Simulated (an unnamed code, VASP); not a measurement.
# Cross-check of CuO (Tenorite) between VASP and the unnamed code

One calculation is typed for both programs; each brings its own data sets and cutoff. How far apart do they land?

Program: the unnamed code. Level of theory: plane waves, with VASP 6.6.1 beside it; relaxation of cell and atoms at LDA. Results are calculated unless marked as measured.

### Step 1. Set-up

The structure is monoclinic, space group Cc (No. 9). The conventional cell has a = 4.689 Å, b = 3.427 Å, c = 5.132 Å, α = 90.00°, β = 99.65°, γ = 90.00°. Nearest to Cu lie 4 O at 1.91 to 2.02 Å. Nearest to O lie 4 Cu at 1.91 to 2.02 Å. Farther neighbours and most contacts between anions are not listed.

Structure file:

```
Cu O
1.0
     2.34465   -1.71340    0.00000
     2.34465    1.71340    0.00000
    -0.86055    0.00000    5.05944
Cu O
2 2
Direct
  0.00320 0.49680 0.00000
  0.49680 0.00320 0.50000
  0.57140 0.40560 0.25370
  0.40560 0.57140 0.75370
```

### Step 2. VASP: relaxation of cell and atoms, LDA

The relaxed volume is the usual yardstick between codes: its relative difference is about their pressure difference at one cell divided by the bulk modulus.

Lines of VASP's logs that name or quote its potential files are left out.

Contents of INCAR:

```
SYSTEM = CuO
PREC = Accurate
ENCUT = 560
EDIFF = 1E-06
NELM = 100
ISMEAR = -1
SIGMA = 0.05
LREAL = .FALSE.
ALGO = Normal
GGA = CA
NBANDS = 23
LORBIT = 11
LWAVE = .FALSE.
LCHARG = .FALSE.
KPAR = 2
IBRION = 2
NSW = 60
ISIF = 3
EDIFFG = -0.01
```

Contents of POSCAR:

```
CuO
1.0
    2.3446500000     -1.7134000000      0.0000000000
    2.3446500000      1.7134000000      0.0000000000
   -0.8605543552      0.0000000000      5.0594363927
Cu O
2 2
Direct
    0.0032000000      0.4968000000      0.0000000000
    0.4968000000      0.0032000000      0.5000000000
    0.5714000000      0.4056000000      0.2537000000
    0.4056000000      0.5714000000      0.7537000000
```

Contents of KPOINTS:

```
Automatic mesh
0
Gamma
8 8 5
0 0 0
```

Potentials, in the order of the species: Cu and O (PBE family, release 64).

Command:

```
$ mpirun -np 2 vasp_std
```

Numbers of over 12 decimals in the logs are rounded to 6 here.

Log:

```text
[banner, memory and clock lines left out]
running    2 mpi-ranks, on    1 nodes
 distrk:  each k-point on    1 cores,    2 groups
 distr:  one band on    1 cores,    1 groups

 POSCAR found type information on POSCAR CuO
 POSCAR found :  2 types and       4 ions
|                                                                             |
|               ----> ADVICE to this user running VASP <----                  |
|                                                                             |
|     You enforced a specific xc type in the INCAR file but a different       |
|     [... a line on the potential file left out ...]
|     I HOPE YOU KNOW WHAT YOU ARE DOING!                                     |
|                                                                             |

 LDA part: xc-table for (Slater(with rela. corr.)+CA(PZ))
 , standard interpolation
 POSCAR, INCAR and KPOINTS ok, starting setup
 FFT: planning ... GRIDC
 FFT: planning ... GRID_SOFT
 FFT: planning ... GRID
 WAVECAR not read
 entering main loop
       N       E                     dE             d eps       ncg     rms          rms(c)
DAV:   1     0.302860600800E+03    0.30286E+03   -0.17507E+04  4446   0.248E+03
DAV:   2     0.109218524646E+02   -0.29194E+03   -0.27281E+03  4383   0.428E+02
DAV:   3    -0.279858326599E+02   -0.38908E+02   -0.36828E+02  5674   0.174E+02
DAV:   4    -0.293224628661E+02   -0.13366E+01   -0.13323E+01  5148   0.339E+01
DAV:   5    -0.293435859920E+02   -0.21123E-01   -0.21117E-01  5558   0.380E+00    0.177E+01
DAV:   6    -0.270668094704E+02    0.22768E+01   -0.47165E+01  6183   0.176E+02    0.138E+01
DAV:   7    -0.231175219547E+02    0.39493E+01   -0.11590E+01  5110   0.129E+02    0.264E+00
DAV:   8    -0.232601979848E+02   -0.14268E+00   -0.20562E+00  4579   0.103E+01    0.171E+00
DAV:   9    -0.232083651932E+02    0.51833E-01   -0.79557E-02  6836   0.685E+00    0.475E-01
DAV:  10    -0.232050278061E+02    0.33374E-02   -0.15222E-02  5872   0.158E+00    0.399E-01
DAV:  11    -0.232029885754E+02    0.20392E-02   -0.73659E-03  6469   0.793E-01    0.830E-02
DAV:  12    -0.232030169746E+02   -0.28399E-04   -0.47289E-04  6137   0.297E-01    0.653E-02
DAV:  13    -0.232029660208E+02    0.50954E-04   -0.15220E-04  6899   0.140E-01    0.509E-03
DAV:  14    -0.232029664520E+02   -0.43114E-06   -0.10315E-05  4552   0.335E-02    0.202E-03
DAV:  15    -0.232029664692E+02   -0.17170E-07   -0.58966E-07  2664   0.837E-03
   1 F= -.23202966E+02 E0= -.23194350E+02  d E =-.232030E+02
[... from here on, the cycles between the ionic steps are left out ...]
   2 F= -.23284623E+02 E0= -.23276142E+02  d E =-.816570E-01
   3 F= -.23306746E+02 E0= -.23298216E+02  d E =-.103780E+00
  37 F= -.23416611E+02 E0= -.23407502E+02  d E =-.675098E-04
  38 F= -.23416683E+02 E0= -.23407584E+02  d E =-.139990E-03
  39 F= -.23416737E+02 E0= -.23407645E+02  d E =-.537353E-04
  40 F= -.23416847E+02 E0= -.23407775E+02  d E =-.163264E-03
  41 F= -.23416843E+02 E0= -.23407812E+02  d E =-.160154E-03
  42 F= -.23416879E+02 E0= -.23407830E+02  d E =-.195441E-03
  43 F= -.23416940E+02 E0= -.23407896E+02  d E =-.609908E-04
  44 F= -.23416961E+02 E0= -.23407920E+02  d E =-.821523E-04
  45 F= -.23416974E+02 E0= -.23407941E+02  d E =-.953274E-04
  46 F= -.23416974E+02 E0= -.23407943E+02  d E =-.951369E-04
  47 F= -.23416981E+02 E0= -.23407946E+02  d E =-.724012E-05
 trial-energy change:   -0.000007  1 .order   -0.000008   -0.000010   -0.000007
 step:   1.2627(harm=  1.2627)  dis= 0.00096  next Energy=   -23.416992 (dE=-0.182E-04)
 bond charge predicted
       N       E                     dE             d eps       ncg     rms          rms(c)
DAV:   1    -0.234170028158E+02   -0.20712E-04   -0.12713E-02  4278   0.922E-01    0.589E-02
DAV:   2    -0.234169984651E+02    0.43507E-05   -0.40764E-04  7044   0.321E-01    0.320E-02
DAV:   3    -0.234169864875E+02    0.11978E-04   -0.31003E-05  5969   0.194E-01    0.200E-02
DAV:   4    -0.234169797223E+02    0.67652E-05   -0.10609E-05  5951   0.114E-01    0.283E-03
DAV:   5    -0.234169797405E+02   -0.18178E-07   -0.19601E-06  3067   0.181E-02
  48 F= -.23416980E+02 E0= -.23407939E+02  d E =-.586199E-05
 curvature:  -1.64 expect dE=-0.881E-04 dE for cont linesearch -0.646E-05
 trial: gam= 0.00000 g(F)=  0.142E-04 g(S)=  0.394E-04 ort =-0.172E-04 (trialstep = 0.523E+00)
 search vector abs. value=  0.537E-04
 reached required accuracy - stopping structural energy minimisation
```

Parts of OUTCAR (step 2):

```text
ion  position               nearest neighbor table
   1  0.003  0.497  0.000-   4 1.91   3 1.93   4 1.98   3 2.02
   2  0.497  0.003  0.500-   3 1.91   4 1.93   3 1.98   4 2.02
   3  0.571  0.406  0.254-   2 1.91   1 1.93   2 1.98   1 2.02
   4  0.406  0.571  0.754-   1 1.91   2 1.93   1 1.98   2 2.02

  LATTYP: Found a base centered monoclinic cell.
 ALAT       =     4.6893000000
 B/A-ratio  =     0.7307700510
 C/A-ratio  =     1.0944277397
 COS(beta)  =    -0.1676807457

 Subroutine GETGRP returns: Found  2 space group operations
 (whereof  1 operations were pure point group operations)

The static configuration has the point symmetry C_1 .
 The point group associated with its full space group is C_1h.

 Found     93 irreducible k-points:

   k-points           NKPTS =     93   k-points in BZ     NKDIM =     93   number of bands    NBANDS=     23

   dimension x,y,z NGX =    24 NGY =   24 NGZ =   40
   dimension x,y,z NGXF=    48 NGYF=   48 NGZF=   80

   ENCUT  =  560.0 eV  41.16 Ry    6.42 a.u.   5.60  5.60  9.90*2*pi/ulx,y,z

   NELECT =      34.0000    total number of electrons

 k-points in reciprocal lattice and weights: Automatic mesh
   0.00000000  0.00000000  0.00000000       0.003
   0.12500000  0.00000000 -0.00000000       0.013
   0.25000000  0.00000000 -0.00000000       0.013
   0.37500000  0.00000000 -0.00000000       0.013
   0.50000000  0.00000000 -0.00000000       0.006
   0.12500000  0.12500000 -0.00000000       0.006
   0.25000000  0.12500000  0.00000000       0.013
   0.37500000  0.12500000  0.00000000       0.013
   0.50000000  0.12500000  0.00000000       0.013
[...]
-0.12500000 -0.25000000  0.40000000       0.013
  -0.12500000 -0.12500000  0.40000000       0.006

 average (electrostatic) potential at core
       1 -65.5807       2 -65.5807       3 -70.5144       4 -70.5144

 E-fermi :   5.3715

 k-point     1 :       0.0000    0.0000    0.0000
  band No.  band energies     occupation
    ...
     12       2.7248      2.00000
     13       2.7815      2.00000
     14       2.7908      2.00000
     15       2.8760      2.00000
     16       3.2970      2.00000
     17       6.0125      0.00001
     18       6.1824      0.00000
     19       7.0298      0.00000
     20      11.5440      0.00000
     21      12.9240      0.00000
    ...

 k-point     2 :       0.1250    0.0000   -0.0000
  band No.  band energies     occupation
    ...
     12       2.7475      2.00000
     13       2.7723      2.00000
     14       2.9864      2.00000
     15       3.0290      2.00000
     16       3.3458      2.00000
     17       5.8159      0.00028
     18       6.0890      0.00000
     19       7.5321      0.00000
     20      12.1316      0.00000
     21      12.4332      0.00000
    ...

 k-point     3 :       0.2500    0.0000   -0.0000
  band No.  band energies     occupation
    ...
     12       2.6739      2.00000
     13       2.7449      2.00000
     14       3.2423      2.00000
     15       3.3257      2.00000
     16       3.4142      2.00000
     17       5.5375      0.06989
     18       5.9875      0.00001
     19       8.6024      0.00000
     20      11.1737      0.00000
     21      13.5037      0.00000
    ...

  Total       -0.0318587     -0.0361412     -0.0307195      0.0000000      0.0000000     -0.0016289
  in kB       -1.2393351     -1.4059290     -1.1950171      0.0000000      0.0000000     -0.0633640
  external PRESSURE =      -1.2800937 kB  Pullay stress =       0.0000000 kB

  energy-cutoff  :      560.00
  volume of cell :       41.19
      direct lattice vectors                 reciprocal lattice vectors
     2.079096850 -1.950103199  0.152579253     0.239062974 -0.256396687  0.019432030
     2.079096850  1.950103199  0.152579253     0.239062974  0.256396687  0.019432030
    -0.410402999  0.000000000  5.048991896    -0.014448845  0.000000000  0.196884877

 POSITION                                       TOTAL-FORCE (eV/Angst)
 -----------------------------------------------------------------------------------
      3.09338     -0.97586      0.23654         0.007921      0.001591     -0.002599
      2.88818      0.97586      2.76103         0.007921     -0.001591     -0.002599
      1.95242     -0.00964      1.42233        -0.007921      0.002435      0.002599
      1.74722      0.00964      3.94683        -0.007921     -0.002435      0.002599
 -----------------------------------------------------------------------------------
    total drift:                               -0.001354     -0.000000      0.000979

  FREE ENERGIE OF THE ION-ELECTRON SYSTEM (eV)
  ---------------------------------------------------
  free  energy   TOTEN  =       -23.4169797405 eV

  energy  without entropy=      -23.3988973121  energy(sigma->0) =      -23.40793853

 reached required accuracy - stopping structural energy minimisation

 total charge
# of ion       s       p       d       tot
------------------------------------------
    1        0.427   0.455   9.147  10.030
    2        0.427   0.455   9.147  10.030
    3        1.565   3.389   0.000   4.955
    4        1.565   3.389   0.000   4.955
--------------------------------------------------
tot          3.985   7.690  18.294  29.969

[... 3 further parts left out ...]
```

CONTCAR:

```
CuO
   1.00000000000000
     2.0790968498534026   -1.9501031994662463    0.1525792530502970
     2.0790968498534026    1.9501031994662463    0.1525792530502970
    -0.4104029990407478    0.0000000000000000    5.0489918959350737
  Cu              O
     2     2
Direct
     0.9943148185364908    0.4939026958468287    0.0018751445602852
     0.4939026958468287    0.9943148185364907    0.5018751445602855
     0.4968624832590889    0.4919200023575885    0.2518248554397168
     0.4919200023575885    0.4968624832590890    0.7518248554397166
```

This run has no spin polarisation, so a moment on Cu, if there is one, isn't seen. The k-mesh is coarse for a metal. Oxides and halides of Cu are often magnetic insulators, and a metal at this level, without U or exact exchange, may be an artefact. The run keeps the 2 symmetry operations of its start, so it cannot find a distortion of lower symmetry.

(Part 1 of 2 ends here.)

[Lines on the potential files, build, host, timing and source positions are cut from VASP's logs without a mark.]

[Logs are printed without paths, hosts, clocks, repeated set-up lines and the standing remarks that a program may print on its own settings, such as how far it seeks lower states.]

[Hosts, paths, dates, database ids (printed as entryN), source tags and the programs' standing remarks are cut or masked in the printed files.]
